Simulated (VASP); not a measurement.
Set up this calculation in VASP 6.6.1, as the native input.

| Property | Result |
| --- | --- |
| Task | single point |
| Functional | r2SCAN |
| Dispersion | D4 |
| Potentials or basis | VASP PAW PBE potentials, release 64 (Gd, Tl_d) |
| Cutoff | 520 eV |
| k mesh | 4 × 4 × 4, shifted |
| Occupations | fermi-dirac, width 0.1 eV |
| Spin | collinear spin, ferromagnetic start |
| Starting moments | [7.0, 0.0] μB |
| Dipole correction | no |
| Further INCAR settings | ALGO = Normal; EDIFF = 1e-07; NBANDS = 26 |

GdTl:

```
CELL_PARAMETERS angstrom
3.81357 0.00000 0.00000
0.00000 3.81357 0.00000
0.00000 0.00000 3.81357
ATOMIC_POSITIONS crystal
Gd 0.00000 0.00000 0.00000
Tl 0.50000 0.50000 0.50000
```

The input as run:

POSCAR

```
GdTl
1.0
    3.8135650000      0.0000000000      0.0000000000
    0.0000000000      3.8135650000      0.0000000000
    0.0000000000      0.0000000000      3.8135650000
Gd Tl
1 1
Direct
    0.0000000000      0.0000000000      0.0000000000
    0.5000000000      0.5000000000      0.5000000000
```

INCAR.step1

```
SYSTEM = GdTl
ALGO     = Normal         ! electronic algorithm
EDIFF    = 1E-4           ! SCF threshold, eV
ENCUT    = 520            ! plane-wave cutoff, eV
GGA      = PE             ! functional
ISMEAR   = -1             ! smearing method
ISPIN    = 2              ! spin polarisation
LASPH    = .TRUE.         ! aspherical terms in the spheres
LCHARG   = .FALSE.        ! write CHGCAR
LMAXMIX  = 6              ! l up to which the mixer works
LREAL    = .FALSE.        ! projectors in reciprocal space
LWAVE    = .TRUE.         ! write WAVECAR
MAGMOM   = 7 0            ! initial moments
NBANDS   = 26             ! bands
NELM     = 150            ! most SCF steps
PREC     = Accurate       ! precision mode
SIGMA    = 0.1            ! smearing width, eV
```

INCAR.step2

```
SYSTEM = GdTl
ALGO     = Normal         ! electronic algorithm
EDIFF    = 1E-7           ! SCF threshold, eV
ENCUT    = 520            ! plane-wave cutoff, eV
ISIF     = 2              ! what is computed and relaxed
ISMEAR   = -1             ! smearing method
ISPIN    = 2              ! spin polarisation
ISTART   = 1            
IVDW     = 13             ! dispersion correction
LASPH    = .TRUE.         ! aspherical terms in the spheres
LCHARG   = .FALSE.        ! write CHGCAR
LMAXMIX  = 6              ! l up to which the mixer works
LMIXTAU  = .TRUE.       
LORBIT   = 11             ! projections on sites
LREAL    = .FALSE.        ! projectors in reciprocal space
LWAVE    = .FALSE.        ! write WAVECAR
MAGMOM   = 7 0            ! initial moments
METAGGA  = R2SCAN         ! meta-GGA
NBANDS   = 26             ! bands
NELM     = 150            ! most SCF steps
PREC     = Accurate       ! precision mode
SIGMA    = 0.1            ! smearing width, eV
VDW_A1   = 0.51559235   
VDW_A2   = 5.77342911   
VDW_S6   = 1.0          
VDW_S8   = 0.6018749
```

KPOINTS

```
Automatic mesh
0
Gamma
  4 4 4
  0.5 0.5 0.5
```

Potentials or basis: VASP PAW PBE potentials, release 64 (Gd, Tl_d).

Launch:

```console
$ cat potpaw_PBE.64/Gd/POTCAR potpaw_PBE.64/Tl_d/POTCAR > POTCAR
$ cp INCAR.step1 INCAR
$ mpirun -np 1 vasp_std > vasp.out
$ cp INCAR.step2 INCAR
$ mpirun -np 1 vasp_std > vasp.out
```

It gave:

- Pressure: 0.0 GPa
- Net moment: 7.92 μB per cell
- Site moments: Gd +7.09; Tl +0.00 μB
- Valence electrons inside the program's atomic spheres: Gd 15.20; Tl 11.35
- Dispersion energy per atom: -0.111 eV

Caveat: the k points lie up to 0.41 Å⁻¹ apart; the PAW data sets were made with another functional, which shifts forces and pressure a little.

Run time: 110 s on 1 thread of Oxide Virtual Turin-like Processor (shared host), peak memory 0.17 GiB.
